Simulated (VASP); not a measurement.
# RbBH4 in VASP: further runs

Aim: see how the results for RbBH4 move with the level of theory and the settings. Levels: r2SCAN+rVV10, PBEsol. Tasks: single point.

Everything below comes from runs of VASP 6.6.1. Logs are shortened: lines on timing, memory, paths and dates and some standing lists are left out, and cuts for length are marked.

### Step 1. The cell of the first run

It takes space group F-43m (No. 216, cubic). The conventional cell has a = 6.863 Å, b = 6.863 Å, c = 6.863 Å, α = 90.00°, β = 90.00°, γ = 90.00°. Rb (site symmetry -43m) has 12 H at 2.90 Å and 6 B at 3.43 Å within 3.8 Å. Within 1.6 Å of B (site symmetry -43m) lie 4 H at 1.23 Å. H (site symmetry 3m) has 1 B at 1.23 Å within 1.6 Å.

### Step 2. Single point, r2SCAN+rVV10

Input file POSCAR:

```
RbBH4
1.0
    0.0000000000      3.4313260732      3.4313260732
    3.4313260732      0.0000000000      3.4313260732
    3.4313260732      3.4313260732      0.0000000000
Rb B H
1 1 4
Direct
    0.0000000000      0.0000000000      0.0000000000
    0.5000000000      0.5000000000      0.5000000000
    0.6030969708      0.6030969708      0.6030969708
    0.1907090875      0.6030969708      0.6030969708
    0.6030969708      0.6030969708      0.1907090875
    0.6030969708      0.1907090875      0.6030969708
```

Input file INCAR.step1:

```
SYSTEM = RbBH4
PREC = Accurate ; ENCUT = 550
ISMEAR = -1 ; SIGMA = 0.03
LREAL = .FALSE. ; LASPH = .TRUE.
NELM = 120 ; NBANDS = 17
GGA = PE ; ALGO = Normal
EDIFF = 1E-5 ; LWAVE = .TRUE.
LCHARG = .FALSE. ; GGA_COMPAT = .FALSE.
```

Input file INCAR.step2:

```
SYSTEM = RbBH4
PREC = Accurate ; ENCUT = 550
EDIFF = 1E-6 ; ISMEAR = -1
SIGMA = 0.03 ; LREAL = .FALSE.
LASPH = .TRUE. ; NELM = 120
ALGO = Normal ; ISIF = 2
LWAVE = .FALSE. ; LCHARG = .TRUE.
METAGGA = R2SCAN ; LMIXTAU = .TRUE.
LUSE_VDW = .TRUE. ; IVDW_NL = 2
BPARAM = 11.95 ; CPARAM = 0.0093
LELF = .TRUE. ; LVHAR = .TRUE.
NBANDS = 17 ; ISTART = 1
GGA_COMPAT = .FALSE.
```

Input file KPOINTS:

```
regular mesh
0
G
  8 8 8
  0 0 0
```

Potentials or basis: VASP PAW PBE potentials, release 64 (Rb_sv, B, H).

Run with:

```console
cat potpaw_PBE.64/Rb_sv/POTCAR potpaw_PBE.64/B/POTCAR potpaw_PBE.64/H/POTCAR > POTCAR
cp INCAR.step1 INCAR
mpirun -np 1 vasp_std > vasp.out
cp INCAR.step2 INCAR
mpirun -np 1 vasp_std > vasp.out
```

OUTCAR:

```text
SYSTEM = RbBH4
   PREC = Accurate
   ENCUT = 550
   EDIFF = 1E-6
   ISMEAR = -1
   LREAL = .FALSE.
   LASPH = .TRUE.
   NELM = 120
   ISIF = 2
   METAGGA = R2SCAN
   IVDW_NL = 2
   BPARAM = 11.95
   ISTART = 1

 ion  position               nearest neighbor table
   1  0.000  0.000  0.000-   5 2.90   6 2.90   4 2.90   5 2.90   4 2.90   6 2.90   3 2.90   3 2.90
                             3 2.90   4 2.90   5 2.90   6 2.90   2 3.43   2 3.43   2 3.43   2 3.43
   2  0.500  0.500  0.500-   3 1.23   4 1.23   5 1.23   6 1.23   1 3.43   1 3.43   1 3.43   1 3.43
                             1 3.43   1 3.43
   3  0.603  0.603  0.603-   2 1.23   1 2.90   1 2.90   1 2.90
   4  0.191  0.603  0.603-   2 1.23   1 2.90   1 2.90   1 2.90
   5  0.603  0.603  0.191-   2 1.23   1 2.90   1 2.90   1 2.90
   6  0.603  0.191  0.603-   2 1.23   1 2.90   1 2.90   1 2.90

  LATTYP: Found a face centered cubic cell.
 ALAT       =     6.8626521464

  Lattice vectors:

 A1 = (   0.0000000000,   3.4313260732,   3.4313260732)
 A2 = (   3.4313260732,   0.0000000000,   3.4313260732)
 A3 = (   3.4313260732,   3.4313260732,   0.0000000000)

Analysis of symmetry for initial positions (statically):
=====================================================================
 Subroutine PRICEL returns:
 Original cell was already a primitive cell.

 Routine SETGRP: Setting up the symmetry group for a
 face centered cubic supercell.

 Subroutine GETGRP returns: Found 24 space group operations
 (whereof 24 operations were pure point group operations)
 out of a pool of 48 trial point group operations.

The static configuration has the point symmetry T_d .

Analysis of symmetry for dynamics (positions and initial velocities):
=====================================================================
 Subroutine PRICEL returns:
 Original cell was already a primitive cell.

 Routine SETGRP: Setting up the symmetry group for a
 face centered cubic supercell.

 Subroutine GETGRP returns: Found 24 space group operations
 (whereof 24 operations were pure point group operations)
 out of a pool of 48 trial point group operations.

The dynamic configuration has the point symmetry T_d .

 Subroutine INISYM returns: Found 24 space group operations
 (whereof 24 operations are pure point group operations),
 and found     1 'primitive' translations

----------------------------------------------------------------------------------------

                                     Primitive cell

  volume of cell :      80.8009

  direct lattice vectors                    reciprocal lattice vectors
     0.000000000  3.431326073  3.431326073    -0.145716259  0.145716259  0.145716259
     3.431326073  0.000000000  3.431326073     0.145716259 -0.145716259  0.145716259
     3.431326073  3.431326073  0.000000000     0.145716259  0.145716259 -0.145716259

  length of vectors
     4.852627870  4.852627870  4.852627870     0.252387965  0.252387965  0.252387965

  position of ions in fractional coordinates (direct lattice)
     0.000000000  0.000000000  0.000000000
     0.500000000  0.500000000  0.500000000
     0.603096971  0.603096971  0.603096971
     0.190709087  0.603096971  0.603096971
     0.603096971  0.603096971  0.190709087
     0.603096971  0.190709087  0.603096971

  ion indices of the primitive-cell ions
   primitive index   ion index
                 1           1
                 2           2
                 3           3
                 4           4
                 5           5
                 6           6

----------------------------------------------------------------------------------------

 KPOINTS: regular mesh

Automatic generation of k-mesh.
 Grid dimensions read from file:
 generate k-points for:    8    8    8

 Generating k-lattice:

  Cartesian coordinates                     Fractional coordinates (reciprocal lattice)
    -0.018214532  0.018214532  0.018214532     0.125000000  0.000000000  0.000000000
     0.018214532 -0.018214532  0.018214532     0.000000000  0.125000000  0.000000000
     0.018214532  0.018214532 -0.018214532     0.000000000  0.000000000  0.125000000

  Length of vectors
     0.031548496  0.031548496  0.031548496

  Shift w.r.t. Gamma in fractional coordinates (k-lattice)
     0.000000000  0.000000000  0.000000000

 Subroutine IBZKPT returns following result:
 ===========================================

 Found     29 irreducible k-points:

 Following reciprocal coordinates:
            Coordinates               Weight
  0.000000  0.000000  0.000000      1.000000
  0.125000  0.000000  0.000000      8.000000
  0.250000  0.000000  0.000000      8.000000
  0.375000  0.000000  0.000000      8.000000
  0.500000  0.000000  0.000000      4.000000
  0.125000  0.125000  0.000000      6.000000
[... 16 lines left out ...]
  0.500000  0.250000  0.125000     48.000000
 -0.375000  0.250000  0.125000     24.000000
 [... further k-points ...]
   k-points           NKPTS =     29   k-points in BZ     NKDIM =     29   number of bands    NBANDS=     17
   number of dos      NEDOS =    301   number of ions     NIONS =      6
   total plane-waves  NPLWV =  64000
   dimension x,y,z NGX =    40 NGY =   40 NGZ =   40
   dimension x,y,z NGXF=    80 NGYF=   80 NGZF=   80
   ions per type =               1   1   4
   NGX,Y,Z   is equivalent  to a cutoff of  13.70, 13.70, 13.70 a.u.
   NGXF,Y,Z  is equivalent  to a cutoff of  27.41, 27.41, 27.41 a.u.
 SYSTEM =  RbBH4
   PREC   = accura    normal or accurate (medium, high low for compatibility)
   ISTART =      1    job   : 0-new  1-cont  2-samecut
   ICHARG =      0    charge: 1-file 2-atom 10-const
   ISPIN  =      1    spin polarized calculation?
   LNONCOLLINEAR =      F non collinear calculations
   LSORBIT =      F    spin-orbit coupling
   LASPH  =      T    aspherical Exc in radial PAW
   ENCUT  =  550.0 eV  40.42 Ry    6.36 a.u.   9.28  9.28  9.28*2*pi/ulx,y,z
   NELM   =    120;   NELMIN=  2; NELMDL=  0     # of ELM steps
   EDIFF  = 0.1E-05   stopping-criterion for ELM
   LREAL  =      F    real-space projection
   EDIFFG = 0.1E-04   stopping-criterion for IOM
   NSW    =      0    number of steps for IOM
   IBRION =     -1    ionic relax: 0-MD 1-quasi-New 2-CG
   NFREE  =      0    steps in history (QN), initial steepest desc. (CG)
   ISIF   =      2    stress and relaxation
   ISYM   =      2    0-nonsym 1-usesym 2-fastsym
   POTIM  = 0.5000    time-step for ionic-motion
   TEBEG  =    0.0;   TEEND  =   0.0 temperature during run
   PSTRESS=    0.0 pullay stress
   NELECT =      16.0000    total number of electrons
   NUPDOWN=      -1.0000    fix difference up-down
   EMIN   =  10.00;   EMAX   =-10.00  energy-range for DOS
   EFERMI =   0.00;   METHOD = LEGACY
   ISMEAR =    -1;   SIGMA  =   0.03  broadening in eV -4-tet -1-fermi 0-gaus
   EFERMI_NEDOS =   21; number of points for ismear=-14 and -15
   IALGO  =     38    algorithm
   IMIX   =      4    mixing-type and parameters
     AMIX     =   0.40;   BMIX     =  1.00
     AMIX_MAG =   1.60;   BMIX_MAG =  1.00
  volume/ion in A,a.u.               =      13.47        90.88
  Fermi-wavevector in a.u.,A,eV,Ry     =   0.954208  1.803191 12.388268  0.910512
  Thomas-Fermi vector in A             =   2.082933
   LORBIT       =      0    0 simple, 1 ext, 2 COOP (PROOUT), +10 PAW based schemes
   METAGGA = R2SCAN    functional components
   LHFCALC =     F    Hartree Fock is set to
   AEXX    =    0.0000 exact exchange contribution
   IVDW_NL    =     2    kernel type
   BPARAM     =11.9500
   IVDW    =     0    specifies the selected vdW correction
   LEPSILON=     F    determine dielectric tensor
   LRPA    =     F    only Hartree local field effects (RPA)
 non-spin polarized calculation
  energy-cutoff  :      550.00
  volume of cell :       80.80
 maximum number of plane-waves:      2421
 NGX is ok and might be reduce to    40
   NGX = 19   NGY = 19   NGZ = 19

 number of electron      16.0000000 magnetization

 Free energy of the ion-electron system (eV)
  ---------------------------------------------------
  ext. energy  EPLUGINS =         0.00000000
  ---------------------------------------------------
  free energy    TOTEN  =       -37.31812648 eV

  energy without entropy =      -37.31812648  energy(sigma->0) =      -37.31812648

 E-fermi :  -3.0590     XC(G=0):  -7.7976

 val. band max:       -3.7436616936   @ k =   0.0000   0.0000   0.0000
 cond. band min:       2.5852984347   @ k =   0.5000   0.5000   0.0000
 fundamental gap:      6.3289601283
 Fermi energy:        -3.0590101967

 k-point     1 :       0.0000    0.0000    0.0000
  band No.  band energies     occupation
      1     -28.0369      2.00000
      2     -11.5685      2.00000
      3     -11.5685      2.00000
      4     -11.5685      2.00000
      5      -9.8088      2.00000
      6      -3.7437      2.00000
[... 9 lines left out ...]
     16      11.9454      0.00000
     17      11.9454      0.00000

 k-point     2 :       0.1250    0.0000    0.0000
  band No.  band energies     occupation
      1     -28.0355      2.00000
      2     -11.6491      2.00000
      3     -11.5702      2.00000
      4     -11.5702      2.00000
      5      -9.6805      2.00000
      6      -3.9164      2.00000
[... 9 lines left out ...]
     16      11.0476      0.00000
     17      11.4803      0.00000

 k-point     3 :       0.2500    0.0000    0.0000
  band No.  band energies     occupation
      1     -28.0322      2.00000
      2     -11.8129      2.00000
      3     -11.5744      2.00000
      4     -11.5744      2.00000
      5      -9.3925      2.00000
      6      -4.3159      2.00000
[... 9 lines left out ...]
     16       9.6718      0.00000
     17      10.3656      0.00000

 k-point     4 :       0.3750    0.0000    0.0000
  band No.  band energies     occupation
      1     -28.0290      2.00000
      2     -11.9490      2.00000
      3     -11.5785      2.00000
      4     -11.5785      2.00000
      5      -9.1155      2.00000
      6      -4.7022      2.00000
[... 9 lines left out ...]
     16       9.3551      0.00000
     17       9.3551      0.00000

 k-point     5 :       0.5000    0.0000    0.0000
  band No.  band energies     occupation
      1     -28.0276      2.00000
      2     -11.9997      2.00000
      3     -11.5802      2.00000
      4     -11.5802      2.00000
      5      -9.0000      2.00000
      6      -4.8616      2.00000
[... 9 lines left out ...]
     16       9.3346      0.00000
     17       9.3346      0.00000

 k-point     6 :       0.1250    0.1250    0.0000
  band No.  band energies     occupation
      1     -28.0351      2.00000
      2     -11.6495      2.00000
      3     -11.5804      2.00000
      4     -11.5804      2.00000
      5      -9.6527      2.00000
      6      -4.0023      2.00000
[... 9 lines left out ...]
     16      11.0399      0.00000
     17      11.0399      0.00000
[... 281 lines left out ...]
 k-point    21 :       0.5000    0.5000    0.0000
  band No.  band energies     occupation
      1     -28.0247      2.00000
      2     -11.7865      2.00000
      3     -11.6509      2.00000
      4     -11.6509      2.00000
      5      -9.4218      2.00000
      6      -4.5123      2.00000
[... 9 lines left out ...]
     16       9.4803      0.00000
     17       9.4803      0.00000

 k-point    22 :       0.3750    0.2500    0.1250
  band No.  band energies     occupation
      1     -28.0298      2.00000
      2     -11.8243      2.00000
      3     -11.6251      2.00000
      4     -11.5862      2.00000
      5      -9.3106      2.00000
      6      -4.4845      2.00000
[... 9 lines left out ...]
     16       9.7717      0.00000
     17      10.2085      0.00000

 k-point    23 :       0.5000    0.2500    0.1250
  band No.  band energies     occupation
      1     -28.0272      2.00000
      2     -11.8822      2.00000
      3     -11.6465      2.00000
      4     -11.5981      2.00000
      5      -9.1724      2.00000
      6      -4.6396      2.00000
[... 9 lines left out ...]
     16       9.1137      0.00000
     17       9.9503      0.00000

 k-point    24 :      -0.3750    0.2500    0.1250
  band No.  band energies     occupation
      1     -28.0261      2.00000
      2     -11.9055      2.00000
      3     -11.6501      2.00000
      4     -11.6074      2.00000
      5      -9.1162      2.00000
      6      -4.6960      2.00000
[... 9 lines left out ...]
     16       9.1022      0.00000
     17       9.7527      0.00000

 [... further k-points ...]
[... 5 lines left out ...]
  --------------------------------------------------------------------------------------
  -------------------------------------------------------------------------------------
  Total        0.0073337      0.0073337      0.0073337     -0.0000000      0.0000000      0.0000000
  in kB        0.1454176      0.1454176      0.1454176     -0.0000000      0.0000000      0.0000000
  external PRESSURE =       0.1454176 kB  Pullay stress =       0.0000000 kB

 VOLUME and BASIS-vectors are now :
 -----------------------------------------------------------------------------
  energy-cutoff  :      550.00
  volume of cell :       80.80
      direct lattice vectors                 reciprocal lattice vectors
     0.000000000  3.431326073  3.431326073    -0.145716259  0.145716259  0.145716259
     3.431326073  0.000000000  3.431326073     0.145716259 -0.145716259  0.145716259
     3.431326073  3.431326073  0.000000000     0.145716259  0.145716259 -0.145716259

 POSITION                                       TOTAL-FORCE (eV/Angst)
 -----------------------------------------------------------------------------------
      0.00000      0.00000      0.00000        -0.000000     -0.000000     -0.000000
      3.43133      3.43133      3.43133        -0.000000     -0.000000     -0.000000
      4.13884      4.13884      4.13884         0.010337      0.010337      0.010337
      4.13884      2.72381      2.72381         0.010337     -0.010337     -0.010337
      2.72381      2.72381      4.13884        -0.010337     -0.010337      0.010337
      2.72381      4.13884      2.72381        -0.010337      0.010337     -0.010337
 -----------------------------------------------------------------------------------
    total drift:                                0.000000      0.000000      0.000000

  FREE ENERGIE OF THE ION-ELECTRON SYSTEM (eV)
  ---------------------------------------------------
  free  energy   TOTEN  =       -37.3181264782 eV

  energy  without entropy=      -37.3181264782  energy(sigma->0) =      -37.31812648
```

It took 7.4 min on 1 thread of Intel Xeon 8481C, shared host; peak memory 0.52 GiB.

What came out:

| Property | Result |
| --- | --- |
| Free energy | -37.3181 eV |
| Pressure | 0.0 GPa |
| Largest force | 0.018 eV/Å |
| Band gap on the k mesh | 6.33 eV (least direct gap 6.43 eV) |

Forces in eV/Å, atoms in the order of the input:
```
Rb   0.000  0.000  0.000
B    0.000  0.000  0.000
H    0.010  0.010  0.010
H    0.010 -0.010 -0.010
H   -0.010 -0.010  0.010
H   -0.010  0.010 -0.010
```

Caveat: the PAW data sets were made with another functional, which shifts forces and pressure a little.

### Step 3. Single point, PBEsol

This run uses another cell than the first one, of 13.42 Å³/atom.

Input file INCAR:

```
  PREC = Accurate
  ENCUT = 500
  EDIFF = 1E-6
  ISMEAR = -1
  SIGMA = 0.03
  LREAL = F
  LASPH = T
  NELM = 120
  ALGO = Normal
  ISIF = 2
  LWAVE = F
  LCHARG = T
  GGA = PS
  LELF = T
  LVHAR = T
  NBANDS = 17
  GGA_COMPAT = F
```

Input file KPOINTS:

```
Automatic mesh
0
Gamma
  6 6 6
```

Input file POSCAR:

```
RbBH4
1.0
    0.0000000000      3.4271013407      3.4271013407
    3.4271013407      0.0000000000      3.4271013407
    3.4271013407      3.4271013407      0.0000000000
Rb B H
1 1 4
Direct
    0.0000000000      0.0000000000      0.0000000000
    0.5000000000      0.5000000000      0.5000000000
    0.6039521955      0.6039521955      0.6039521955
    0.1881434134      0.6039521955      0.6039521955
    0.6039521955      0.6039521955      0.1881434134
    0.6039521955      0.1881434134      0.6039521955
```

Potentials or basis: VASP PAW PBE potentials, release 64 (Rb_sv, B, H).

Run with:

```console
cat potpaw_PBE.64/Rb_sv/POTCAR potpaw_PBE.64/B/POTCAR potpaw_PBE.64/H/POTCAR > POTCAR
mpirun -np 1 vasp_std > vasp.out
```

It took 39 s on 1 thread of Intel Xeon 8481C, shared host; peak memory 0.21 GiB.

It converged, with:

```
Free energy            : -23.4818 eV
Pressure               : 0.0 GPa
Largest force          : 0.022 eV/Å
Band gap on the k mesh : 5.84 eV (least direct gap 5.94 eV)
```

Forces in eV/Å, atoms in the order of the input:
```
Rb   0.000  0.000  0.000
B    0.000  0.000  0.000
H    0.013  0.013  0.013
H    0.013 -0.013 -0.013
H   -0.013 -0.013  0.013
H   -0.013  0.013 -0.013
```

Levels at points of the mesh, in eV from the valence-band top:
```
           k point  band 5  band 6  band 7  band 8  band 9  band 10  band 11  band 12
(0.00, 0.00, 0.00)   -5.74    0.00    0.00    0.00    6.23     7.47     7.47     7.47
(0.50, 0.00, 0.00)   -4.92   -1.17   -0.27   -0.27    7.18     8.41     9.70     9.70
(0.50, 0.50, 0.00)   -5.33   -0.79   -0.11   -0.11    5.84     8.33     9.84    10.27
```

Caveat: the PAW data sets were made with another functional, which shifts forces and pressure a little.

(Continued in part 2 of 2.)
